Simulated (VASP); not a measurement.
# BaSr3 (Fm-3m) in VASP: notebook

Runs on BaSr3. Level: PBEsol. Tasks: single point.

Everything below comes from runs of VASP 6.6.1. Logs are shortened: lines on timing, memory, paths and dates and some standing lists are left out, and cuts for length are marked.

## (1) The cell of the first run

It takes space group Fm-3m (No. 225, cubic). The conventional cell has a = 9.750 Å, b = 9.750 Å, c = 9.750 Å, α = 90.00°, β = 90.00°, γ = 90.00°. Ba (site symmetry m-3m) has 14 Sr at 4.22 to 4.88 Å within 5.5 Å. Sr (site symmetry -43m) has 4 Ba at 4.22 Å and 10 Sr at 4.22 to 4.88 Å within 5.5 Å. Within 5.5 Å of Sr (site symmetry m-3m) lie 8 Sr at 4.22 Å and 6 Ba at 4.88 Å.

## (2) Single point, PBEsol

INCAR

```
SYSTEM = BaSr3
  PREC = Accurate
  ENCUT = 520
  EDIFF = 1E-6
  ISMEAR = 1
  SIGMA = 0.2
  LREAL = .FALSE.
  LASPH = .TRUE.
  NELM = 80
  ALGO = Normal
  ISIF = 2
  LWAVE = .FALSE.
  LCHARG = .FALSE.
  GGA = PS
  NBANDS = 28
```

KPOINTS

```
regular mesh
0
G
  4 4 4
  0 0 0
```

POSCAR

```
BaSr3
1.0
    0.0000000000      4.8750290000      4.8750290000
    4.8750290000      0.0000000000      4.8750290000
    4.8750290000      4.8750290000      0.0000000000
Ba Sr
1 3
Direct
    0.0000000000      0.0000000000      0.0000000000
    0.2500000000      0.2500000000      0.2500000000
    0.7500000000      0.7500000000      0.7500000000
    0.5000000000      0.5000000000      0.5000000000
```

Potentials or basis: VASP PAW PBE potentials, release 64 (Ba_sv, Sr_sv).

Run with:

```bash
$ cat potpaw_PBE.64/Ba_sv/POTCAR potpaw_PBE.64/Sr_sv/POTCAR > POTCAR
$ mpirun -np 1 vasp_std > vasp.out
```

OUTCAR:

```text
SYSTEM = BaSr3
   PREC = Accurate
   ENCUT = 520
   EDIFF = 1E-6
   ISMEAR = 1
   LREAL = .FALSE.
   LASPH = .TRUE.
   NELM = 80
   ISIF = 2
   GGA = PS

 ion  position               nearest neighbor table
   1  0.000  0.000  0.000-   3 4.22   3 4.22   3 4.22   2 4.22   3 4.22   2 4.22   2 4.22   2 4.22
                             4 4.88   4 4.88   4 4.88   4 4.88   4 4.88   4 4.88
   2  0.250  0.250  0.250-   1 4.22   1 4.22   1 4.22   1 4.22   4 4.22   4 4.22   4 4.22   4 4.22
                             3 4.88   3 4.88   3 4.88   3 4.88   3 4.88   3 4.88
   3  0.750  0.750  0.750-   4 4.22   4 4.22   4 4.22   1 4.22   4 4.22   1 4.22   1 4.22   1 4.22
                             2 4.88   2 4.88   2 4.88   2 4.88   2 4.88   2 4.88
   4  0.500  0.500  0.500-   2 4.22   2 4.22   2 4.22   2 4.22   3 4.22   3 4.22   3 4.22   3 4.22
                             1 4.88   1 4.88   1 4.88   1 4.88   1 4.88   1 4.88

  LATTYP: Found a face centered cubic cell.
 ALAT       =     9.7500580000

  Lattice vectors:

 A1 = (   0.0000000000,   4.8750290000,   4.8750290000)
 A2 = (   4.8750290000,   0.0000000000,   4.8750290000)
 A3 = (   4.8750290000,   4.8750290000,   0.0000000000)

Analysis of symmetry for initial positions (statically):
=====================================================================
 Subroutine PRICEL returns:
 Original cell was already a primitive cell.

 Routine SETGRP: Setting up the symmetry group for a
 face centered cubic supercell.

 Subroutine GETGRP returns: Found 48 space group operations
 (whereof 48 operations were pure point group operations)
 out of a pool of 48 trial point group operations.

The static configuration has the point symmetry O_h .

Analysis of symmetry for dynamics (positions and initial velocities):
=====================================================================
 Subroutine PRICEL returns:
 Original cell was already a primitive cell.

 Routine SETGRP: Setting up the symmetry group for a
 face centered cubic supercell.

 Subroutine GETGRP returns: Found 48 space group operations
 (whereof 48 operations were pure point group operations)
 out of a pool of 48 trial point group operations.

The dynamic configuration has the point symmetry O_h .

 Subroutine INISYM returns: Found 48 space group operations
 (whereof 48 operations are pure point group operations),
 and found     1 'primitive' translations

----------------------------------------------------------------------------------------

                                     Primitive cell

  volume of cell :     231.7190

  direct lattice vectors                    reciprocal lattice vectors
     0.000000000  4.875029000  4.875029000    -0.102563492  0.102563492  0.102563492
     4.875029000  0.000000000  4.875029000     0.102563492 -0.102563492  0.102563492
     4.875029000  4.875029000  0.000000000     0.102563492  0.102563492 -0.102563492

  length of vectors
     6.894332129  6.894332129  6.894332129     0.177645180  0.177645180  0.177645180

  position of ions in fractional coordinates (direct lattice)
     0.000000000  0.000000000  0.000000000
     0.250000000  0.250000000  0.250000000
     0.750000000  0.750000000  0.750000000
     0.500000000  0.500000000  0.500000000

  ion indices of the primitive-cell ions
   primitive index   ion index
                 1           1
                 2           2
                 3           3
                 4           4

----------------------------------------------------------------------------------------

 KPOINTS: regular mesh

Automatic generation of k-mesh.
 Grid dimensions read from file:
 generate k-points for:    4    4    4

 Generating k-lattice:

  Cartesian coordinates                     Fractional coordinates (reciprocal lattice)
    -0.025640873  0.025640873  0.025640873     0.250000000  0.000000000  0.000000000
     0.025640873 -0.025640873  0.025640873     0.000000000  0.250000000  0.000000000
     0.025640873  0.025640873 -0.025640873     0.000000000  0.000000000  0.250000000

  Length of vectors
     0.044411295  0.044411295  0.044411295

  Shift w.r.t. Gamma in fractional coordinates (k-lattice)
     0.000000000  0.000000000  0.000000000

 Subroutine IBZKPT returns following result:
 ===========================================

 Found      8 irreducible k-points:

 Following reciprocal coordinates:
            Coordinates               Weight
  0.000000  0.000000  0.000000      1.000000
  0.250000  0.000000  0.000000      8.000000
  0.500000  0.000000  0.000000      4.000000
  0.250000  0.250000  0.000000      6.000000
  0.500000  0.250000  0.000000     24.000000
 -0.250000  0.250000  0.000000     12.000000
  0.500000  0.500000  0.000000      3.000000
 -0.250000  0.500000  0.250000      6.000000
   k-points           NKPTS =      8   k-points in BZ     NKDIM =      8   number of bands    NBANDS=     28
   number of dos      NEDOS =    301   number of ions     NIONS =      4
   total plane-waves  NPLWV = 157464
   dimension x,y,z NGX =    54 NGY =   54 NGZ =   54
   dimension x,y,z NGXF=   108 NGYF=  108 NGZF=  108
   ions per type =               1   3
   NGX,Y,Z   is equivalent  to a cutoff of  13.02, 13.02, 13.02 a.u.
   NGXF,Y,Z  is equivalent  to a cutoff of  26.04, 26.04, 26.04 a.u.
 SYSTEM =  BaSr3
   PREC   = accura    normal or accurate (medium, high low for compatibility)
   ISTART =      0    job   : 0-new  1-cont  2-samecut
   ICHARG =      2    charge: 1-file 2-atom 10-const
   ISPIN  =      1    spin polarized calculation?
   LNONCOLLINEAR =      F non collinear calculations
   LSORBIT =      F    spin-orbit coupling
   LASPH  =      T    aspherical Exc in radial PAW
   ENCUT  =  520.0 eV  38.22 Ry    6.18 a.u.  12.82 12.82 12.82*2*pi/ulx,y,z
   NELM   =     80;   NELMIN=  2; NELMDL= -5     # of ELM steps
   EDIFF  = 0.1E-05   stopping-criterion for ELM
   LREAL  =      F    real-space projection
   EDIFFG = 0.1E-04   stopping-criterion for IOM
   NSW    =      0    number of steps for IOM
   IBRION =     -1    ionic relax: 0-MD 1-quasi-New 2-CG
   NFREE  =      0    steps in history (QN), initial steepest desc. (CG)
   ISIF   =      2    stress and relaxation
   ISYM   =      2    0-nonsym 1-usesym 2-fastsym
   POTIM  = 0.5000    time-step for ionic-motion
   TEBEG  =    0.0;   TEEND  =   0.0 temperature during run
   PSTRESS=    0.0 pullay stress
   NELECT =      40.0000    total number of electrons
   NUPDOWN=      -1.0000    fix difference up-down
   EMIN   =  10.00;   EMAX   =-10.00  energy-range for DOS
   EFERMI =   0.00;   METHOD = LEGACY
   ISMEAR =     1;   SIGMA  =   0.20  broadening in eV -4-tet -1-fermi 0-gaus
   EFERMI_NEDOS =   21; number of points for ismear=-14 and -15
   IALGO  =     38    algorithm
   IMIX   =      4    mixing-type and parameters
     AMIX     =   0.40;   BMIX     =  1.00
     AMIX_MAG =   1.60;   BMIX_MAG =  1.00
  volume/ion in A,a.u.               =      57.93       390.93
  Fermi-wavevector in a.u.,A,eV,Ry     =   0.911537  1.722555 11.305076  0.830900
  Thomas-Fermi vector in A             =   2.035828
   LORBIT       =      0    0 simple, 1 ext, 2 COOP (PROOUT), +10 PAW based schemes
   GGA     = PS    functional components
   LHFCALC =     F    Hartree Fock is set to
   AEXX    =    0.0000 exact exchange contribution
   IVDW    =     0    specifies the selected vdW correction
   LEPSILON=     F    determine dielectric tensor
   LRPA    =     F    only Hartree local field effects (RPA)
 non-spin polarized calculation
 Methfessel and Paxton  Order N= 1 SIGMA  =   0.20
  energy-cutoff  :      520.00
  volume of cell :      231.72
 maximum number of plane-waves:      6259
 NGX is ok and might be reduce to    54
   NGX = 25   NGY = 25   NGZ = 25

 number of electron      39.9999999 magnetization

 Free energy of the ion-electron system (eV)
  ---------------------------------------------------
  ext. energy  EPLUGINS =         0.00000000
  ---------------------------------------------------
  free energy    TOTEN  =        -7.58918791 eV

  energy without entropy =       -7.58966774  energy(sigma->0) =       -7.58934785

 E-fermi :   1.4729     XC(G=0):  -7.3993

 val. band max:        1.4523453104   @ k =  -0.2500   0.2500   0.0000
 cond. band min:       1.5653906042   @ k =   0.2500   0.2500   0.0000
 fundamental gap:      0.1130452938
 Fermi energy:         1.4729325160

 k-point     1 :       0.0000    0.0000    0.0000
  band No.  band energies     occupation
      1     -35.1249      2.00000
      2     -35.1139      2.00000
      3     -35.1095      2.00000
      4     -27.3602      2.00000
      5     -17.1479      2.00000
      6     -17.1479      2.00000
[... 20 lines left out ...]
     27       3.6714     -0.00000
     28       3.6715     -0.00000

 k-point     2 :       0.2500    0.0000    0.0000
  band No.  band energies     occupation
      1     -35.1232      2.00000
      2     -35.1142      2.00000
      3     -35.1109      2.00000
      4     -27.3602      2.00000
      5     -17.1556      2.00000
      6     -17.1556      2.00000
[... 20 lines left out ...]
     27       3.3308     -0.00000
     28       3.4678     -0.00000

 k-point     3 :       0.5000    0.0000    0.0000
  band No.  band energies     occupation
      1     -35.1209      2.00000
      2     -35.1149      2.00000
      3     -35.1125      2.00000
      4     -27.3603      2.00000
      5     -17.1612      2.00000
      6     -17.1612      2.00000
[... 20 lines left out ...]
     27       2.7447     -0.00000
     28       2.7447     -0.00000

 k-point     4 :       0.2500    0.2500    0.0000
  band No.  band energies     occupation
      1     -35.1226      2.00000
      2     -35.1142      2.00000
      3     -35.1115      2.00000
      4     -27.3603      2.00000
      5     -17.1652      2.00000
      6     -17.1652      2.00000
[... 20 lines left out ...]
     27       3.4879     -0.00000
     28       3.9550     -0.00000

 k-point     5 :       0.5000    0.2500    0.0000
  band No.  band energies     occupation
      1     -35.1199      2.00000
      2     -35.1147      2.00000
      3     -35.1136      2.00000
      4     -27.3603      2.00000
      5     -17.1703      2.00000
      6     -17.1667      2.00000
[... 20 lines left out ...]
     27       2.9814     -0.00000
     28       3.0614     -0.00000

 k-point     6 :      -0.2500    0.2500    0.0000
  band No.  band energies     occupation
      1     -35.1210      2.00000
      2     -35.1146      2.00000
      3     -35.1127      2.00000
      4     -27.3603      2.00000
      5     -17.1623      2.00000
      6     -17.1603      2.00000
[... 20 lines left out ...]
     27       3.0160     -0.00000
     28       3.4194     -0.00000

 k-point     7 :       0.5000    0.5000    0.0000
  band No.  band energies     occupation
      1     -35.1185      2.00000
      2     -35.1152      2.00000
      3     -35.1146      2.00000
      4     -27.3603      2.00000
      5     -17.1775      2.00000
      6     -17.1775      2.00000
[... 20 lines left out ...]
     27       3.3906     -0.00000
     28       3.3907     -0.00000

 k-point     8 :      -0.2500    0.5000    0.2500
  band No.  band energies     occupation
      1     -35.1185      2.00000
      2     -35.1149      2.00000
      3     -35.1149      2.00000
      4     -27.3603      2.00000
      5     -17.1768      2.00000
      6     -17.1531      2.00000
[... 20 lines left out ...]
     27       2.9219     -0.00000
     28       2.9992     -0.00000

------------------------ aborting loop because EDIFF is reached ----------------------------------------

  FORCE on cell =-STRESS in cart. coord.  units (eV):
  Direction    XX          YY          ZZ          XY          YZ          ZX
  --------------------------------------------------------------------------------------
  -------------------------------------------------------------------------------------
  Total       -1.5088192     -1.5088192     -1.5088192     -0.0000000      0.0000000     -0.0000000
  in kB      -10.4324465    -10.4324465    -10.4324465     -0.0000000      0.0000000     -0.0000000
  external PRESSURE =     -10.4324465 kB  Pullay stress =       0.0000000 kB

 VOLUME and BASIS-vectors are now :
 -----------------------------------------------------------------------------
  energy-cutoff  :      520.00
  volume of cell :      231.72
      direct lattice vectors                 reciprocal lattice vectors
     0.000000000  4.875029000  4.875029000    -0.102563492  0.102563492  0.102563492
     4.875029000  0.000000000  4.875029000     0.102563492 -0.102563492  0.102563492
     4.875029000  4.875029000  0.000000000     0.102563492  0.102563492 -0.102563492

 POSITION                                       TOTAL-FORCE (eV/Angst)
 -----------------------------------------------------------------------------------
      0.00000      0.00000      0.00000         0.000000      0.000000      0.000000
      2.43751      2.43751      2.43751        -0.000000     -0.000000     -0.000000
      7.31254      7.31254      7.31254         0.000000      0.000000     -0.000000
      4.87503      4.87503      4.87503         0.000000      0.000000      0.000000
 -----------------------------------------------------------------------------------
    total drift:                                0.000000      0.000000     -0.000000

  FREE ENERGIE OF THE ION-ELECTRON SYSTEM (eV)
  ---------------------------------------------------
  free  energy   TOTEN  =        -7.5891879106 eV

  energy  without entropy=       -7.5896677433  energy(sigma->0) =       -7.58934785
```

Run time: 49 s. Hardware: 1 thread of Intel Xeon Platinum 8488C (Sapphire Rapids), shared host; peak memory 0.39 GiB.

Results:

* Free energy: -7.5892 eV
* Pressure: -1.0 GPa
* Band gap on the k mesh: zero (bands 20 and 21 overlap by 0.15 eV)

Caveat: the PAW data sets were made with another functional, which shifts forces and pressure a little; spin-orbit coupling is left out, which moves the levels of the heavy elements.

[end of part 1 of 2]

The gap in the log of VASP goes by the Fermi energy; the results here count the filled bands.